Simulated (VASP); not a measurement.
# HgPd in VASP: further runs

The runs below take HgPd through electric field gradients, with PBEsol.

Everything below comes from runs of VASP 6.6.1. Logs are shortened: lines on timing, memory, paths and dates and some standing lists are left out, and cuts for length are marked.

### Step 1. The cell of the first run

Symmetry: P4/mmm, No. 123, tetragonal system. Conventional cell: a = 3.030 Å, b = 3.030 Å, c = 3.729 Å, α = 90.00°, β = 90.00°, γ = 90.00°. Hg (site symmetry 4/mmm) has 8 Pd at 2.84 Å and 6 Hg at 3.03 to 3.73 Å within 3.8 Å. Pd (site symmetry 4/mmm) has 8 Hg at 2.84 Å and 6 Pd at 3.03 to 3.73 Å within 3.8 Å.

### Step 2. Electric field gradients, PBEsol (zz strain of +1 %)

Contents of INCAR:

```
SYSTEM = HgPd
PREC = Accurate ; ENCUT = 400
EDIFF = 1E-8 ; ISMEAR = -1
SIGMA = 0.05 ; LREAL = .False.
LASPH = .True. ; NELM = 120
ALGO = Normal ; ISIF = 2
LWAVE = .False. ; LCHARG = .False.
GGA = PS ; LEFG = .True.
NBANDS = 18 ; GGA_COMPAT = .False.
```

Contents of KPOINTS:

```
regular mesh
0
Gamma
  11 11 9
  0 0 0
```

Contents of POSCAR:

```
HgPd
1.0
    3.0299525574      0.0000000000      0.0000000000
    0.0000000000      3.0299525574      0.0000000000
    0.0000000000      0.0000000000      3.7289200000
Hg Pd
1 1
Direct
    0.0000000000      0.0000000000      0.0000000000
    0.5000000000      0.5000000000      0.5000000000
```

Potentials or basis: VASP PAW PBE potentials, release 64 (Hg, Pd).

Started as:

```console
$ cat potpaw_PBE.64/Hg/POTCAR potpaw_PBE.64/Pd/POTCAR > POTCAR
$ mpirun -np 1 vasp_std > vasp.out
```

OUTCAR:

```text
SYSTEM = HgPd
   PREC = Accurate
   ENCUT = 400
   EDIFF = 1E-8
   ISMEAR = -1
   LREAL = .False.
   LASPH = .True.
   NELM = 120
   ISIF = 2
   GGA = PS

 ion  position               nearest neighbor table
   1  0.000  0.000  0.000-   2 2.84   2 2.84   2 2.84   2 2.84   2 2.84   2 2.84   2 2.84   2 2.84

   2  0.500  0.500  0.500-   1 2.84   1 2.84   1 2.84   1 2.84   1 2.84   1 2.84   1 2.84   1 2.84

  LATTYP: Found a simple tetragonal cell.
 ALAT       =     3.0299525574
 C/A-ratio  =     1.2306859363

  Lattice vectors:

 A1 = (   3.0299525574,   0.0000000000,   0.0000000000)
 A2 = (   0.0000000000,   3.0299525574,   0.0000000000)
 A3 = (   0.0000000000,   0.0000000000,   3.7289200000)

Analysis of symmetry for initial positions (statically):
=====================================================================
 Subroutine PRICEL returns:
 Original cell was already a primitive cell.

 Routine SETGRP: Setting up the symmetry group for a
 simple tetragonal supercell.

 Subroutine GETGRP returns: Found 16 space group operations
 (whereof 16 operations were pure point group operations)
 out of a pool of 16 trial point group operations.

The static configuration has the point symmetry D_4h.

Analysis of symmetry for dynamics (positions and initial velocities):
=====================================================================
 Subroutine PRICEL returns:
 Original cell was already a primitive cell.

 Routine SETGRP: Setting up the symmetry group for a
 simple tetragonal supercell.

 Subroutine GETGRP returns: Found 16 space group operations
 (whereof 16 operations were pure point group operations)
 out of a pool of 16 trial point group operations.

The dynamic configuration has the point symmetry D_4h.

 Subroutine INISYM returns: Found 16 space group operations
 (whereof 16 operations are pure point group operations),
 and found     1 'primitive' translations

----------------------------------------------------------------------------------------

                                     Primitive cell

  volume of cell :      34.2338

  direct lattice vectors                    reciprocal lattice vectors
     3.029952557  0.000000000  0.000000000     0.330038171  0.000000000  0.000000000
     0.000000000  3.029952557  0.000000000     0.000000000  0.330038171  0.000000000
     0.000000000  0.000000000  3.728920000     0.000000000  0.000000000  0.268174163

  length of vectors
     3.029952557  3.029952557  3.728920000     0.330038171  0.330038171  0.268174163

  position of ions in fractional coordinates (direct lattice)
     0.000000000  0.000000000  0.000000000
     0.500000000  0.500000000  0.500000000

  ion indices of the primitive-cell ions
   primitive index   ion index
                 1           1
                 2           2

----------------------------------------------------------------------------------------

 KPOINTS: regular mesh

Automatic generation of k-mesh.
 Grid dimensions read from file:
 generate k-points for:   11   11    9

 Generating k-lattice:

  Cartesian coordinates                     Fractional coordinates (reciprocal lattice)
     0.030003470  0.000000000  0.000000000     0.090909091  0.000000000  0.000000000
     0.000000000  0.030003470  0.000000000     0.000000000  0.090909091  0.000000000
     0.000000000  0.000000000  0.029797129     0.000000000  0.000000000  0.111111111

  Length of vectors
     0.030003470  0.030003470  0.029797129

  Shift w.r.t. Gamma in fractional coordinates (k-lattice)
     0.000000000  0.000000000  0.000000000

 Subroutine IBZKPT returns following result:
 ===========================================

 Found    105 irreducible k-points:

 Following reciprocal coordinates:
            Coordinates               Weight
  0.000000  0.000000  0.000000      1.000000
  0.090909  0.000000  0.000000      4.000000
  0.181818  0.000000  0.000000      4.000000
  0.272727  0.000000  0.000000      4.000000
  0.363636  0.000000  0.000000      4.000000
  0.454545  0.000000  0.000000      4.000000
[... 16 lines left out ...]
  0.090909  0.000000  0.111111      8.000000
  0.181818  0.000000  0.111111      8.000000
 [... further k-points ...]
   k-points           NKPTS =    105   k-points in BZ     NKDIM =    105   number of bands    NBANDS=     18
   number of dos      NEDOS =    301   number of ions     NIONS =      2
   total plane-waves  NPLWV =   9600
   dimension x,y,z NGX =    20 NGY =   20 NGZ =   24
   dimension x,y,z NGXF=    40 NGYF=   40 NGZF=   48
   ions per type =               1   1
   NGX,Y,Z   is equivalent  to a cutoff of  10.97, 10.97, 10.70 a.u.
   NGXF,Y,Z  is equivalent  to a cutoff of  21.95, 21.95, 21.40 a.u.
 SYSTEM =  HgPd
   PREC   = accura    normal or accurate (medium, high low for compatibility)
   ISTART =      0    job   : 0-new  1-cont  2-samecut
   ICHARG =      2    charge: 1-file 2-atom 10-const
   ISPIN  =      1    spin polarized calculation?
   LNONCOLLINEAR =      F non collinear calculations
   LSORBIT =      F    spin-orbit coupling
   LASPH  =      T    aspherical Exc in radial PAW
   ENCUT  =  400.0 eV  29.40 Ry    5.42 a.u.   4.94  4.94  6.08*2*pi/ulx,y,z
   NELM   =    120;   NELMIN=  2; NELMDL= -5     # of ELM steps
   EDIFF  = 0.1E-07   stopping-criterion for ELM
   LREAL  =      F    real-space projection
   EDIFFG = 0.1E-06   stopping-criterion for IOM
   NSW    =      0    number of steps for IOM
   IBRION =     -1    ionic relax: 0-MD 1-quasi-New 2-CG
   NFREE  =      0    steps in history (QN), initial steepest desc. (CG)
   ISIF   =      2    stress and relaxation
   ISYM   =      2    0-nonsym 1-usesym 2-fastsym
   POTIM  = 0.5000    time-step for ionic-motion
   TEBEG  =    0.0;   TEEND  =   0.0 temperature during run
   PSTRESS=    0.0 pullay stress
   NELECT =      22.0000    total number of electrons
   NUPDOWN=      -1.0000    fix difference up-down
   EMIN   =  10.00;   EMAX   =-10.00  energy-range for DOS
   EFERMI =   0.00;   METHOD = LEGACY
   ISMEAR =    -1;   SIGMA  =   0.05  broadening in eV -4-tet -1-fermi 0-gaus
   EFERMI_NEDOS =   21; number of points for ismear=-14 and -15
   IALGO  =     38    algorithm
   IMIX   =      4    mixing-type and parameters
     AMIX     =   0.40;   BMIX     =  1.00
     AMIX_MAG =   1.60;   BMIX_MAG =  1.00
  volume/ion in A,a.u.               =      17.12       115.51
  Fermi-wavevector in a.u.,A,eV,Ry     =   1.412746  2.669703 27.155213  1.995852
  Thomas-Fermi vector in A             =   2.534463
   LORBIT       =      0    0 simple, 1 ext, 2 COOP (PROOUT), +10 PAW based schemes
   GGA     = PS    functional components
   LHFCALC =     F    Hartree Fock is set to
   AEXX    =    0.0000 exact exchange contribution
   IVDW    =     0    specifies the selected vdW correction
   LEPSILON=     F    determine dielectric tensor
   LRPA    =     F    only Hartree local field effects (RPA)
 non-spin polarized calculation
  energy-cutoff  :      400.00
  volume of cell :       34.23
 maximum number of plane-waves:       634
 NGX is ok and might be reduce to    20
   NGX =  9   NGY =  9   NGZ = 13

 number of electron      21.9999990 magnetization

 Free energy of the ion-electron system (eV)
  ---------------------------------------------------
  ext. energy  EPLUGINS =         0.00000000
  ---------------------------------------------------
  free energy    TOTEN  =        -6.98783580 eV

  energy without entropy =       -6.98383407  energy(sigma->0) =       -6.98583494

 E-fermi :   6.6367     XC(G=0): -12.6737

 val. band max:        6.5991413433   @ k =   0.1818   0.0909   0.3333
 cond. band min:       6.6520656413   @ k =   0.4545   0.0909   0.4444
 fundamental gap:      0.0529242980
 Fermi energy:         6.6366797194

 k-point     1 :       0.0000    0.0000    0.0000
  band No.  band energies     occupation
      1      -3.0570      2.00000
      2      -1.8647      2.00000
      3      -1.5562      2.00000
      4      -0.2810      2.00000
      5      -0.2810      2.00000
      6       0.2092      2.00000
[... 10 lines left out ...]
     17      22.2468      0.00000
     18      22.9605      0.00000
[... 463 lines left out ...]
 k-point    24 :       0.1818    0.0000    0.1111
  band No.  band energies     occupation
      1      -2.3434      2.00000
      2      -1.5136      2.00000
      3      -1.2364      2.00000
      4      -0.4619      2.00000
      5      -0.2079      2.00000
      6       0.0410      2.00000
[... 10 lines left out ...]
     17      22.0407      0.00000
     18      23.1364      0.00000

 [... further k-points ...]

------------------------ aborting loop because EDIFF is reached ----------------------------------------

  FORCE on cell =-STRESS in cart. coord.  units (eV):
  Direction    XX          YY          ZZ          XY          YZ          ZX
  --------------------------------------------------------------------------------------
  -------------------------------------------------------------------------------------
  Total       -0.1537514     -0.1537514     -0.0572273      0.0000000     -0.0000000     -0.0000000
  in kB       -7.1957297     -7.1957297     -2.6782972      0.0000000     -0.0000000     -0.0000000
  external PRESSURE =      -5.6899189 kB  Pullay stress =       0.0000000 kB

 VOLUME and BASIS-vectors are now :
 -----------------------------------------------------------------------------
  energy-cutoff  :      400.00
  volume of cell :       34.23
      direct lattice vectors                 reciprocal lattice vectors
     3.029952557  0.000000000  0.000000000     0.330038171  0.000000000  0.000000000
     0.000000000  3.029952557  0.000000000     0.000000000  0.330038171  0.000000000
     0.000000000  0.000000000  3.728920000     0.000000000  0.000000000  0.268174163

 POSITION                                       TOTAL-FORCE (eV/Angst)
 -----------------------------------------------------------------------------------
      0.00000      0.00000      0.00000         0.000000      0.000000      0.000000
      1.51498      1.51498      1.86446         0.000000      0.000000      0.000000
 -----------------------------------------------------------------------------------
    total drift:                               -0.000000      0.000000      0.000000

  FREE ENERGIE OF THE ION-ELECTRON SYSTEM (eV)
  ---------------------------------------------------
  free  energy   TOTEN  =        -6.9878358028 eV

  energy  without entropy=       -6.9838340739  energy(sigma->0) =       -6.98583494

 Electric field gradients (V/A^2)
---------------------------------------------------------------------
 ion       V_xx      V_yy      V_zz      V_xy      V_xz      V_yz
---------------------------------------------------------------------
   1      41.172    41.172   -82.344     0.000    -0.000    -0.000
   2      -9.134    -9.134    18.269    -0.000     0.000    -0.000
---------------------------------------------------------------------

 Electric field gradients after diagonalization (V/A^2)
 (convention: |V_zz| > |V_xx| > |V_yy|)
----------------------------------------------------------------------
 ion       V_xx      V_yy      V_zz     asymmetry (V_yy - V_xx)/ V_zz
----------------------------------------------------------------------
   1      41.172    41.172   -82.344       0.000
   2      -9.134    -9.134    18.269       0.000
----------------------------------------------------------------------

           NMR quadrupolar parameters

 Cq : quadrupolar parameter    Cq=e*Q*V_zz/h
 eta: asymmetry parameters     (V_yy - V_xx)/ V_zz
 Q  : nuclear electric quadrupole moment in mb (millibarn)
----------------------------------------------------------------------
 ion       Cq(MHz)       eta       Q (mb)
----------------------------------------------------------------------
   1      -0.199       0.000       1.000
   2       0.044       0.000       1.000
----------------------------------------------------------------------
```

Wall time 26 s (1 thread of Intel Xeon 8481C, shared host); peak memory 0.16 GiB.

What came out:

```yaml
Free_energy: -6.9878 eV
Pressure: -0.6 GPa
Band_gap_on_the_k_mesh: zero (bands 11 and 12 overlap by 3.23 eV)
Largest_electric_field_gradient_by_atom: Hg -82.3; Pd +18.3 V/Å²
```

Stress tensor (GPa, compression positive):
```
-0.72  0.00  0.00
 0.00 -0.72  0.00
 0.00  0.00 -0.27
```

Electric field gradients, principal values (V/Å²):
```csv
atom,least,middle,greatest (by size)
1 Hg,41.172,41.172,-82.344
2 Pd,-9.134,-9.134,18.269
```

Caveat: the cell differs from its parent crystal (zz strain of +1 %); without QUAD_EFG the Cq values of the log hold for a quadrupole moment of 1 mb, not for the nuclei; the PAW data sets were made with another functional, which shifts forces and pressure a little; spin-orbit coupling is left out, which moves the levels of the heavy elements.

### Step 3. Electric field gradients, PBEsol (equal xy, yz and zx shear strains of -1 %)

Contents of INCAR:

```
ALGO     = Normal         # electronic algorithm
EDIFF    = 1E-8           # SCF threshold, eV
ENCUT    = 400            # plane-wave cutoff, eV
GGA      = PS             # functional
GGA_COMPAT= F            
ISIF     = 2              # what is computed and relaxed
ISMEAR   = -1             # smearing method
LASPH    = T              # aspherical terms in the spheres
LCHARG   = F              # write CHGCAR
LEFG     = T            
LREAL    = F              # projectors in reciprocal space
LWAVE    = F              # write WAVECAR
NBANDS   = 18             # bands
NELM     = 120            # most SCF steps
PREC     = Accurate       # precision mode
SIGMA    = 0.05           # smearing width, eV
```

Contents of KPOINTS:

```
k-points
0
Gamma
  11 11 9
```

Contents of POSCAR:

```
HgPd
1.0
    3.0299525574     -0.0151497628     -0.0151497628
   -0.0151497628      3.0299525574     -0.0151497628
   -0.0184600000     -0.0184600000      3.6920000000
Hg Pd
1 1
Direct
    0.0000000000      0.0000000000      0.0000000000
    0.5000000000      0.5000000000      0.5000000000
```

Potentials or basis: VASP PAW PBE potentials, release 64 (Hg, Pd).

Started as:

```console
$ cat potpaw_PBE.64/Hg/POTCAR potpaw_PBE.64/Pd/POTCAR > POTCAR
$ mpirun -np 1 vasp_std > vasp.out
```

OUTCAR:

```text
EDIFF = 1E-8
   ENCUT = 400
   GGA = PS
   ISIF = 2
   ISMEAR = -1
   LASPH = T
   LREAL = F
   NELM = 120
   PREC = Accurate

 ion  position               nearest neighbor table
   1  0.000  0.000  0.000-   2 2.80   2 2.80   2 2.84   2 2.84   2 2.84   2 2.84   2 2.84   2 2.84

   2  0.500  0.500  0.500-   1 2.80   1 2.80   1 2.84   1 2.84   1 2.84   1 2.84   1 2.84   1 2.84

  LATTYP: Found a base centered monoclinic cell.
 ALAT       =     4.2636826620
 B/A-ratio  =     1.0100247466
 C/A-ratio  =     1.3135063270
 COS(beta)  =    -0.7519747639

  Lattice vectors:

 A1 = (  -3.0299525574,   0.0151497628,   0.0151497628)
 A2 = (   0.0151497628,  -3.0299525574,   0.0151497628)
 A3 = (   2.9963427946,   2.9963427946,   3.6617004744)

Analysis of symmetry for initial positions (statically):
=====================================================================
 Subroutine PRICEL returns:
 Original cell was already a primitive cell.

[... 694 lines left out ...]
  volume of cell :       33.89
      direct lattice vectors                 reciprocal lattice vectors
     3.029952557 -0.015149763 -0.015149763     0.330054757  0.001658567  0.001658567
    -0.015149763  3.029952557 -0.015149763     0.001658567  0.330054757  0.001658567
    -0.018460000 -0.018460000  3.692000000     0.001361153  0.001361153  0.270869516

 POSITION                                       TOTAL-FORCE (eV/Angst)
 -----------------------------------------------------------------------------------
      0.00000      0.00000      0.00000        -0.000000      0.000000      0.000000
      1.49817      1.49817      1.83085         0.000000     -0.000000      0.000000
 -----------------------------------------------------------------------------------
    total drift:                               -0.000000      0.000000      0.000000

  FREE ENERGIE OF THE ION-ELECTRON SYSTEM (eV)
  ---------------------------------------------------
  free  energy   TOTEN  =        -6.9838328557 eV

  energy  without entropy=       -6.9797678380  energy(sigma->0) =       -6.98180035

 Electric field gradients (V/A^2)
---------------------------------------------------------------------
 ion       V_xx      V_yy      V_zz      V_xy      V_xz      V_yz
---------------------------------------------------------------------
   1      41.106    41.106   -82.212    -5.405    -8.603    -8.603
   2      -8.341    -8.341    16.682    -2.489    -2.048    -2.048
---------------------------------------------------------------------

 Electric field gradients after diagonalization (V/A^2)
 (convention: |V_zz| > |V_xx| > |V_yy|)
----------------------------------------------------------------------
 ion       V_xx      V_yy      V_zz     asymmetry (V_yy - V_xx)/ V_zz
----------------------------------------------------------------------
   1      46.511    36.943   -83.454       0.115
   2     -11.132    -5.852    16.984       0.311
----------------------------------------------------------------------

           NMR quadrupolar parameters

 Cq : quadrupolar parameter    Cq=e*Q*V_zz/h
 eta: asymmetry parameters     (V_yy - V_xx)/ V_zz
 Q  : nuclear electric quadrupole moment in mb (millibarn)
----------------------------------------------------------------------
 ion       Cq(MHz)       eta       Q (mb)
----------------------------------------------------------------------
   1      -0.202       0.115       1.000
   2       0.041       0.311       1.000
----------------------------------------------------------------------
```

Run time: 80 s. Hardware: 1 thread of Intel Xeon 8481C, shared host; peak memory 0.23 GiB.

What came out:

| Property | Result |
| --- | --- |
| Free energy | -6.9838 eV |
| Pressure | 1.0 GPa |
| Band gap on the k mesh | zero (bands 11 and 12 overlap by 3.39 eV) |
| Largest electric field gradient by atom | Hg -83.5; Pd +17.0 V/Å² |

Levels at points of the mesh, in eV from the Fermi level:
```csv
k point,band 7,band 8,band 9,band 10,band 11,band 12,band 13,band 14,band 15,band 16
"(0.00, 0.00, 0.00)",-3.35,-2.73,-1.53,-1.49,-1.37,2.68,8.13,8.13,8.50,14.90
```

Electric field gradients, principal values (V/Å²):
```
atom   least   middle  greatest (by size)
1 Hg  36.943   46.511             -83.454
2 Pd  -5.852  -11.132              16.984
```

Caveat: the cell differs from its parent crystal (equal xy, yz and zx shear strains of -1 %); without QUAD_EFG the Cq values of the log hold for a quadrupole moment of 1 mb, not for the nuclei; the PAW data sets were made with another functional, which shifts forces and pressure a little; spin-orbit coupling is left out, which moves the levels of the heavy elements.

(Continued in part 2 of 2.)

The gap in the log of VASP goes by the Fermi energy; the results here count the filled bands.